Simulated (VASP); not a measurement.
# CaMg (P-6m2) in VASP: further runs

Runs on CaMg. Level: r2SCAN. Tasks: single point.

All numbers are computed with VASP 6.6.1; they aren't measurements. Logs are shortened: lines on timing, memory, paths and dates and some standing lists are left out, and cuts for length are marked.

## 1. The cell of the first run

The structure is hexagonal, space group P-6m2 (No. 187). The conventional cell has a = 3.568 Å, b = 3.568 Å, c = 5.468 Å, α = 90.00°, β = 90.00°, γ = 120.00°. Within 4.5 Å of Ca (site symmetry -6m2) lie 6 Mg at 3.42 Å and 6 Ca at 3.57 Å. Mg (site symmetry -6m2) has 6 Ca at 3.42 Å and 6 Mg at 3.57 Å within 4.5 Å.

## 2. Single point, r2SCAN

POSCAR reads:

```
CaMg
1.0
    3.5675715526      0.0000000000      0.0000000000
   -1.7837852900      3.0896073628      0.0000000000
    0.0000000000      0.0000000000      5.4681842125
Ca Mg
1 1
Direct
    0.0000000000      0.0000000000      0.5000000000
    0.6666666667      0.3333333333      0.0000000000
```

INCAR.step1 reads:

```
PREC = Accurate
ENCUT = 520
ISMEAR = 0
SIGMA = 0.05
LREAL = False
LASPH = True
NELM = 60
NBANDS = 13
GGA = PE
ALGO = Normal
EDIFF = 1E-4
LWAVE = True
LCHARG = False
```

INCAR.step2 reads:

```
PREC = Accurate
ENCUT = 520
EDIFF = 1E-6
ISMEAR = 0
SIGMA = 0.05
LREAL = False
LASPH = True
NELM = 60
ALGO = Normal
ISIF = 2
LWAVE = False
LCHARG = False
METAGGA = R2SCAN
LMIXTAU = True
NBANDS = 13
ISTART = 1
```

KPOINTS reads:

```
regular mesh
0
Gamma
  7 7 4
```

Potentials or basis: VASP PAW PBE potentials, release 64 (Ca_sv, Mg).

Started as:

```sh
$ cat potpaw_PBE.64/Ca_sv/POTCAR potpaw_PBE.64/Mg/POTCAR > POTCAR
$ cp INCAR.step1 INCAR
$ mpirun -np 1 vasp_std > vasp.out
$ cp INCAR.step2 INCAR
$ mpirun -np 1 vasp_std > vasp.out
```

OUTCAR:

```text
PREC = Accurate
   ENCUT = 520
   EDIFF = 1E-6
   ISMEAR = 0
   LREAL = False
   LASPH = True
   NELM = 60
   ISIF = 2
   METAGGA = R2SCAN
   ISTART = 1

 ion  position               nearest neighbor table
   1  0.000  0.000  0.500-
   2  0.667  0.333  0.000-

  LATTYP: Found a hexagonal cell.
 ALAT       =     3.5675715526
 C/A-ratio  =     1.5327468929

  Lattice vectors:

 A1 = (   3.5675715526,   0.0000000000,   0.0000000000)
 A2 = (  -1.7837852900,   3.0896073628,   0.0000000000)
 A3 = (   0.0000000000,   0.0000000000,   5.4681842125)

Analysis of symmetry for initial positions (statically):
=====================================================================
 Subroutine PRICEL returns:
 Original cell was already a primitive cell.

 Routine SETGRP: Setting up the symmetry group for a
 hexagonal supercell.

 Subroutine GETGRP returns: Found 12 space group operations
 (whereof 12 operations were pure point group operations)
 out of a pool of 24 trial point group operations.

The static configuration has the point symmetry D_3h.

Analysis of symmetry for dynamics (positions and initial velocities):
=====================================================================
 Subroutine PRICEL returns:
 Original cell was already a primitive cell.

 Routine SETGRP: Setting up the symmetry group for a
 hexagonal supercell.

 Subroutine GETGRP returns: Found 12 space group operations
 (whereof 12 operations were pure point group operations)
 out of a pool of 24 trial point group operations.

The dynamic configuration has the point symmetry D_3h.

 Subroutine INISYM returns: Found 12 space group operations
 (whereof 12 operations are pure point group operations),
 and found     1 'primitive' translations

----------------------------------------------------------------------------------------

                                     Primitive cell

  volume of cell :      60.2725

  direct lattice vectors                    reciprocal lattice vectors
     3.567571553  0.000000000  0.000000000     0.280302717  0.161832817  0.000000000
    -1.783785290  3.089607363  0.000000000     0.000000000  0.323665723  0.000000000
     0.000000000  0.000000000  5.468184212     0.000000000  0.000000000  0.182876063

  length of vectors
     3.567571553  3.567571109  5.468184212     0.323665682  0.323665723  0.182876063
[... 86 lines left out ...]
   ISIF   =      2    stress and relaxation
   ISYM   =      2    0-nonsym 1-usesym 2-fastsym
   POTIM  = 0.5000    time-step for ionic-motion
   TEBEG  =    0.0;   TEEND  =   0.0 temperature during run
   PSTRESS=    0.0 pullay stress
   NELECT =      12.0000    total number of electrons
   NUPDOWN=      -1.0000    fix difference up-down
   EMIN   =  10.00;   EMAX   =-10.00  energy-range for DOS
   EFERMI =   0.00;   METHOD = LEGACY
   ISMEAR =     0;   SIGMA  =   0.05  broadening in eV -4-tet -1-fermi 0-gaus
   EFERMI_NEDOS =   21; number of points for ismear=-14 and -15
   IALGO  =     38    algorithm
   IMIX   =      4    mixing-type and parameters
     AMIX     =   0.40;   BMIX     =  1.00
     AMIX_MAG =   1.60;   BMIX_MAG =  1.00
  volume/ion in A,a.u.               =      30.14       203.37
  Fermi-wavevector in a.u.,A,eV,Ry     =   0.955936  1.806457 12.433193  0.913814
  Thomas-Fermi vector in A             =   2.084819
   LORBIT       =      0    0 simple, 1 ext, 2 COOP (PROOUT), +10 PAW based schemes
   METAGGA = R2SCAN    functional components
   LHFCALC =     F    Hartree Fock is set to
   AEXX    =    0.0000 exact exchange contribution
   IVDW    =     0    specifies the selected vdW correction
   LEPSILON=     F    determine dielectric tensor
   LRPA    =     F    only Hartree local field effects (RPA)
 non-spin polarized calculation
 Gauss-broadening in eV      SIGMA  =   0.05
  energy-cutoff  :      520.00
  volume of cell :       60.27
 maximum number of plane-waves:      1664
 NGX is ok and might be reduce to    28
   NGX = 13   NGY = 13   NGZ = 21

 number of electron      12.0000003 magnetization

 Free energy of the ion-electron system (eV)
  ---------------------------------------------------
  ext. energy  EPLUGINS =         0.00000000
  ---------------------------------------------------
  free energy    TOTEN  =       -10.95041261 eV

  energy without entropy =      -10.94736672  energy(sigma->0) =      -10.94888967

 E-fermi :   2.5060     XC(G=0):  -8.7968

 val. band max:        2.4988463095   @ k =   0.2857   0.2857   0.2500
 cond. band min:       2.5786560423   @ k =   0.4286  -0.0000   0.2500
 fundamental gap:      0.0798097328
 Fermi energy:         2.5060199889

 k-point     1 :       0.0000    0.0000    0.0000
  band No.  band energies     occupation
      1     -40.7754      2.00000
      2     -20.9087      2.00000
      3     -20.7869      2.00000
      4     -20.7869      2.00000
      5      -3.2469      2.00000
      6       1.7927      2.00000
      7       2.0460      2.00000
      8       5.5895      0.00000
      9       5.5895      0.00000
     10       7.0554      0.00000
     11       7.0554      0.00000
     12       7.9905      0.00000
     13      12.6109      0.00000
[... 354 lines left out ...]
  band No.  band energies     occupation
      1     -40.7406      2.00000
      2     -21.0128      2.00000
      3     -20.9392      2.00000
      4     -20.8606      2.00000
      5       1.2075      2.00000
      6       2.4151      1.98990
      7       2.9984      0.00000
      8       3.3307      0.00000
      9       3.4637      0.00000
     10       5.3968      0.00000
     11       7.5127      0.00000
     12       8.1405      0.00000
     13       8.3240      0.00000

------------------------ aborting loop because EDIFF is reached ----------------------------------------

  FORCE on cell =-STRESS in cart. coord.  units (eV):
  Direction    XX          YY          ZZ          XY          YZ          ZX
  --------------------------------------------------------------------------------------
  -------------------------------------------------------------------------------------
  Total        0.7877965      0.7877964      1.2005347      0.0000001     -0.0000000      0.0000000
  in kB       20.9413904     20.9413873     31.9128922      0.0000033     -0.0000000      0.0000000
  external PRESSURE =      24.5985566 kB  Pullay stress =       0.0000000 kB

 VOLUME and BASIS-vectors are now :
 -----------------------------------------------------------------------------
  energy-cutoff  :      520.00
  volume of cell :       60.27
      direct lattice vectors                 reciprocal lattice vectors
     3.567571553  0.000000000  0.000000000     0.280302717  0.161832817  0.000000000
    -1.783785290  3.089607363  0.000000000     0.000000000  0.323665723  0.000000000
     0.000000000  0.000000000  5.468184212     0.000000000  0.000000000  0.182876063

 POSITION                                       TOTAL-FORCE (eV/Angst)
 -----------------------------------------------------------------------------------
      0.00000      0.00000      2.73409         0.000000      0.000000      0.000000
      1.78379      1.02987      0.00000        -0.000000     -0.000000      0.000000
 -----------------------------------------------------------------------------------
    total drift:                                0.000001     -0.000001      0.000000

  FREE ENERGIE OF THE ION-ELECTRON SYSTEM (eV)
  ---------------------------------------------------
  free  energy   TOTEN  =       -10.9504126124 eV

  energy  without entropy=      -10.9473667182  energy(sigma->0) =      -10.94888967
```

OSZICAR.step1:

```text
N       E                     dE             d eps       ncg     rms          rms(c)
DAV:   1     0.791805079061E+02    0.79181E+02   -0.58577E+03   624   0.799E+02
DAV:   2     0.694366895711E+00   -0.78486E+02   -0.77352E+02   719   0.215E+02
DAV:   3    -0.333245245958E+01   -0.40268E+01   -0.39975E+01  1137   0.384E+01
DAV:   4    -0.343607452828E+01   -0.10362E+00   -0.10356E+00   766   0.474E+00
DAV:   5    -0.343742755532E+01   -0.13530E-02   -0.13529E-02   924   0.551E-01    0.225E+00
DAV:   6    -0.328664245526E+01    0.15079E+00   -0.31951E-01   729   0.265E+00    0.149E+00
DAV:   7    -0.327866455350E+01    0.79779E-02   -0.31627E-02   819   0.107E+00    0.762E-01
DAV:   8    -0.327662290313E+01    0.20417E-02   -0.62027E-03   780   0.793E-01    0.476E-02
DAV:   9    -0.327658291464E+01    0.39988E-04   -0.45100E-04   847   0.125E-01
   1 F= -.32765829E+01 E0= -.32750876E+01  d E =-.299063E-02
```

Run time: 72 s. Hardware: 1 thread of AMD EPYC 7R43 (Zen 3), shared host; peak memory 0.16 GiB.

Results:

| Property | Result |
| --- | --- |
| Free energy | -10.9504 eV |
| Pressure | 2.5 GPa |
| Band gap on the k mesh | zero (bands 6 and 7 overlap by 0.75 eV) |

Levels at points of the mesh, in eV from the Fermi level:
```tsv
k point	band 4	band 5	band 6	band 7	band 8	band 9
(0.00, 0.00, 0.00)	-23.29	-5.75	-0.71	-0.46	3.08	3.08
(0.00, 0.00, 0.50)	-23.29	-4.76	-3.69	1.88	3.12	3.12
```

Caveat: the PAW data sets were made with another functional, which shifts forces and pressure a little.

## 3. Single point, r2SCAN

This run uses another cell than the first one, of 31.01 Å³/atom.

POSCAR reads:

```
CaMg
1.0
    3.6017130678      0.0000000000      0.0000000000
   -1.8008560430      3.1191747801      0.0000000000
    0.0000000000      0.0000000000      5.5205145138
Ca Mg
1 1
Direct
    0.0000000000      0.0000000000      0.5000000000
    0.6666666667      0.3333333333      0.0000000000
```

INCAR.step1 reads:

```
SYSTEM = CaMg
ALGO = Normal ; EDIFF = 1E-4
ENCUT = 520 ; GGA = PE
ISMEAR = 0 ; LASPH = .TRUE.
LCHARG = .FALSE. ; LREAL = .FALSE.
LWAVE = .TRUE. ; NBANDS = 13
NELM = 100 ; PREC = Accurate
SIGMA = 0.05
```

INCAR.step2 reads:

```
SYSTEM = CaMg
ALGO = Normal ; EDIFF = 1E-6
ENCUT = 520 ; ISIF = 2
ISMEAR = 0 ; ISTART = 1
LASPH = .TRUE. ; LCHARG = .FALSE.
LMIXTAU = .TRUE. ; LREAL = .FALSE.
LWAVE = .FALSE. ; METAGGA = R2SCAN
NBANDS = 13 ; NELM = 100
PREC = Accurate ; SIGMA = 0.05
```

KPOINTS reads:

```
k-points
0
G
  7 7 4
  0 0 0
```

Potentials or basis: VASP PAW PBE potentials, release 64 (Ca_sv, Mg).

Started as:

```sh
$ cat potpaw_PBE.64/Ca_sv/POTCAR potpaw_PBE.64/Mg/POTCAR > POTCAR
$ cp INCAR.step1 INCAR
$ mpirun -np 1 vasp_std > vasp.out
$ cp INCAR.step2 INCAR
$ mpirun -np 1 vasp_std > vasp.out
```

Run time: 85 s. Hardware: 1 thread of AMD EPYC 7R43 (Zen 3), shared host; peak memory 0.16 GiB.

It converged, with:

```
Free energy            : -10.9728 eV
Pressure               : 1.6 GPa
Band gap on the k mesh : zero (bands 6 and 7 overlap by 0.78 eV)
```

Stress tensor (GPa, compression positive):
```
1.35 0.00 0.00
0.00 1.35 0.00
0.00 0.00 2.09
```

Levels at points of the mesh, in eV from the Fermi level:
```csv
k point,band 4,band 5,band 6,band 7,band 8,band 9
"(0.00, 0.00, 0.00)",-23.36,-5.67,-0.71,-0.47,3.05,3.05
"(0.00, 0.00, 0.50)",-23.36,-4.70,-3.66,1.87,3.08,3.08
```

Caveat: the PAW data sets were made with another functional, which shifts forces and pressure a little.

## 4. Single point, r2SCAN

This run uses another cell than the first one, of 31.88 Å³/atom.

POSCAR reads:

```
CaMg
1.0
    3.6352192995      0.0000000000      0.0000000000
   -1.8176091542      3.1481920257      0.0000000000
    0.0000000000      0.0000000000      5.5718710863
Ca Mg
1 1
Direct
    0.0000000000      0.0000000000      0.5000000000
    0.6666666667      0.3333333333      0.0000000000
```

INCAR.step1 reads:

```
  ALGO = Normal
  EDIFF = 1E-4
  ENCUT = 520
  GGA = PE
  ISMEAR = 0
  LASPH = True
  LCHARG = False
  LREAL = False
  LWAVE = True
  NBANDS = 13
  NELM = 80
  PREC = Accurate
  SIGMA = 0.05
```

INCAR.step2 reads:

```
  ALGO = Normal
  EDIFF = 1E-6
  ENCUT = 520
  ISIF = 2
  ISMEAR = 0
  ISTART = 1
  LASPH = True
  LCHARG = False
  LMIXTAU = True
  LREAL = False
  LWAVE = False
  METAGGA = R2SCAN
  NBANDS = 13
  NELM = 80
  PREC = Accurate
  SIGMA = 0.05
```

KPOINTS reads:

```
k-points
0
Gamma
  7 7 4
```

Potentials or basis: VASP PAW PBE potentials, release 64 (Ca_sv, Mg).

Started as:

```sh
$ cat potpaw_PBE.64/Ca_sv/POTCAR potpaw_PBE.64/Mg/POTCAR > POTCAR
$ cp INCAR.step1 INCAR
$ mpirun -np 1 vasp_std > vasp.out
$ cp INCAR.step2 INCAR
$ mpirun -np 1 vasp_std > vasp.out
```

OUTCAR:

```text
EDIFF = 1E-6
   ENCUT = 520
   ISIF = 2
   ISMEAR = 0
   ISTART = 1
   LASPH = True
   LREAL = False
   METAGGA = R2SCAN
   NELM = 80
   PREC = Accurate

 ion  position               nearest neighbor table
   1  0.000  0.000  0.500-
   2  0.667  0.333  0.000-

  LATTYP: Found a hexagonal cell.
 ALAT       =     3.6352192995
 C/A-ratio  =     1.5327468929

  Lattice vectors:

 A1 = (   3.6352192995,   0.0000000000,   0.0000000000)
 A2 = (  -1.8176091542,   3.1481920257,   0.0000000000)
 A3 = (   0.0000000000,   0.0000000000,   5.5718710863)

Analysis of symmetry for initial positions (statically):
=====================================================================
 Subroutine PRICEL returns:
 Original cell was already a primitive cell.

 Routine SETGRP: Setting up the symmetry group for a
 hexagonal supercell.

 Subroutine GETGRP returns: Found 12 space group operations
 (whereof 12 operations were pure point group operations)
 out of a pool of 24 trial point group operations.

The static configuration has the point symmetry D_3h.
[... 170 lines left out ...]
      1     -41.1625      2.00000
      2     -21.2854      2.00000
      3     -21.1853      2.00000
      4     -21.1852      2.00000
      5      -3.3436      2.00000
      6       1.5401      2.00000
      7       1.7723      2.00000
      8       5.2577      0.00000
      9       5.2577      0.00000
     10       6.6383      0.00000
     11       6.6383      0.00000
     12       7.4855      0.00000
     13      12.0519      0.00000
[... 354 lines left out ...]
  band No.  band energies     occupation
      1     -41.1352      2.00000
      2     -21.3726      2.00000
      3     -21.3117      2.00000
      4     -21.2466      2.00000
      5       0.9943      2.00000
      6       2.1206      1.99971
      7       2.7412      0.00000
      8       3.0461      0.00000
      9       3.1919      0.00000
     10       5.0413      0.00000
     11       7.0727      0.00000
     12       7.6469      0.00000
     13       7.7542      0.00000

------------------------ aborting loop because EDIFF is reached ----------------------------------------

  FORCE on cell =-STRESS in cart. coord.  units (eV):
  Direction    XX          YY          ZZ          XY          YZ          ZX
  --------------------------------------------------------------------------------------
  -------------------------------------------------------------------------------------
  Total        0.2773850      0.2773850      0.4474353      0.0000000      0.0000000      0.0000000
  in kB        6.9694847      6.9694836     11.2421130      0.0000011      0.0000000      0.0000000
  external PRESSURE =       8.3936938 kB  Pullay stress =       0.0000000 kB

 VOLUME and BASIS-vectors are now :
 -----------------------------------------------------------------------------
  energy-cutoff  :      520.00
  volume of cell :       63.77
      direct lattice vectors                 reciprocal lattice vectors
     3.635219300  0.000000000  0.000000000     0.275086568  0.158821273  0.000000000
    -1.817609154  3.148192026  0.000000000     0.000000000  0.317642632  0.000000000
     0.000000000  0.000000000  5.571871086     0.000000000  0.000000000  0.179472925

 POSITION                                       TOTAL-FORCE (eV/Angst)
 -----------------------------------------------------------------------------------
      0.00000      0.00000      2.78594         0.000000     -0.000000      0.000000
      1.81761      1.04940      0.00000        -0.000000      0.000000      0.000000
 -----------------------------------------------------------------------------------
    total drift:                                0.000001     -0.000001      0.000000

  FREE ENERGIE OF THE ION-ELECTRON SYSTEM (eV)
  ---------------------------------------------------
  free  energy   TOTEN  =       -10.9864122313 eV

  energy  without entropy=      -10.9822856566  energy(sigma->0) =      -10.98434894
```

OUTCAR.step1:

```text
EDIFF = 1E-4
   ENCUT = 520
   GGA = PE
   ISMEAR = 0
   LASPH = True
[... 603 lines left out ...]
 -----------------------------------------------------------------------------------
      0.00000      0.00000      2.78594         0.000000      0.000000      0.000000
      1.81761      1.04940      0.00000        -0.000000     -0.000000      0.000000
 -----------------------------------------------------------------------------------
    total drift:                               -0.000000     -0.000000      0.000000

  FREE ENERGIE OF THE ION-ELECTRON SYSTEM (eV)
  ---------------------------------------------------
  free  energy   TOTEN  =        -3.3090839327 eV

  energy  without entropy=       -3.3056567390  energy(sigma->0) =       -3.30737034
```

OSZICAR.step1:

```text
N       E                     dE             d eps       ncg     rms          rms(c)
DAV:   1     0.771987270676E+02    0.77199E+02   -0.56941E+03   624   0.778E+02
DAV:   2     0.566783847111E+00   -0.76632E+02   -0.75543E+02   714   0.214E+02
DAV:   3    -0.338282995340E+01   -0.39496E+01   -0.39251E+01  1144   0.371E+01
DAV:   4    -0.345189878854E+01   -0.69069E-01   -0.69040E-01   761   0.477E+00
DAV:   5    -0.345325807826E+01   -0.13593E-02   -0.13589E-02   984   0.544E-01    0.229E+00
DAV:   6    -0.331737953333E+01    0.13588E+00   -0.28924E-01   739   0.251E+00    0.152E+00
DAV:   7    -0.331088812981E+01    0.64914E-02   -0.30430E-02   822   0.107E+00    0.772E-01
DAV:   8    -0.330910889011E+01    0.17792E-02   -0.59928E-03   779   0.790E-01    0.458E-02
DAV:   9    -0.330908393265E+01    0.24957E-04   -0.38681E-04   873   0.114E-01
   1 F= -.33090839E+01 E0= -.33073703E+01  d E =-.342719E-02
```

Run time: 84 s. Hardware: 1 thread of AMD EPYC 7R43 (Zen 3), shared host; peak memory 0.15 GiB.

Results:

```
Free energy            : -10.9864 eV
Pressure               : 0.8 GPa
Band gap on the k mesh : zero (bands 6 and 7 overlap by 0.80 eV)
```

Levels at points of the mesh, in eV from the Fermi level:
```csv
k point,band 2,band 3,band 4,band 5,band 6,band 7,band 8,band 9,band 10,band 11
"(0.00, 0.00, 0.00)",-23.53,-23.43,-23.43,-5.59,-0.71,-0.48,3.01,3.01,4.39,4.39
"(0.00, 0.00, 0.50)",-23.54,-23.43,-23.43,-4.64,-3.62,1.86,3.04,3.04,4.25,4.25
```

Caveat: the PAW data sets were made with another functional, which shifts forces and pressure a little.

(Continued in part 2 of 2.)
